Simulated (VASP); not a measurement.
Set up this calculation in VASP 6.6.1, as the native input.

```
Task                   : single point
Functional             : r2SCAN
Potentials or basis    : VASP PAW PBE potentials, release 64 (Li_sv, Pb_d)
Cutoff                 : 520 eV
k mesh                 : 14 × 14 × 14
Occupations            : gaussian, width 0.15 eV
Spin                   : no spin polarisation
Dipole correction      : no
Further INCAR settings : ALGO = Normal; EDIFF = 1e-06; NBANDS = 16
```

LiPb:

```
Li Pb
1.0
     3.43395    0.00000    0.00000
     0.00000    3.43395    0.00000
     0.00000    0.00000    3.34590
Li Pb
1 1
Direct
  0.50000 0.50000 0.50000
  0.00000 0.00000 0.00000
```

This cell differs from its parent crystal: strain -0.025 along x and y, -0.050 along z.

These files were run (other wordings do the same):

POSCAR

```
LiPb
1.0
    3.4339500000      0.0000000000      0.0000000000
    0.0000000000      3.4339500000      0.0000000000
    0.0000000000      0.0000000000      3.3459000000
Li Pb
1 1
Direct
    0.5000000000      0.5000000000      0.5000000000
    0.0000000000      0.0000000000      0.0000000000
```

INCAR.step1

```
PREC = Accurate
ENCUT = 520
ISMEAR = 0
SIGMA = 0.15
LREAL = False
LASPH = True
NELM = 60
NBANDS = 16
GGA = PE
ALGO = Normal
EDIFF = 1E-4
LWAVE = True
LCHARG = False
```

INCAR.step2

```
PREC = Accurate
ENCUT = 520
EDIFF = 1E-6
ISMEAR = 0
SIGMA = 0.15
LREAL = False
LASPH = True
NELM = 60
ALGO = Normal
ISIF = 2
LWAVE = False
LCHARG = False
METAGGA = R2SCAN
LMIXTAU = True
NBANDS = 16
ISTART = 1
```

KPOINTS

```
Automatic mesh
0
Gamma
  14 14 14
```

Potentials or basis: VASP PAW PBE potentials, release 64 (Li_sv, Pb_d).

Launch:

```sh
$ cat potpaw_PBE.64/Li_sv/POTCAR potpaw_PBE.64/Pb_d/POTCAR > POTCAR
$ cp INCAR.step1 INCAR
$ mpirun -np 1 vasp_std > vasp.out
$ cp INCAR.step2 INCAR
$ mpirun -np 1 vasp_std > vasp.out
```

Results of the run:

The band gap on the k mesh is zero (an odd number of electrons rules out a gap without spin polarisation).

Caveat: the cell differs from its parent crystal (strain -0.025 along x and y, -0.050 along z); spin-orbit coupling is left out, which moves the levels of the heavy elements.

It took 8.9 min on 1 thread of Intel(R) Xeon(R) Platinum 8488C (Sapphire Rapids) (shared host), peak memory 0.3 GiB.
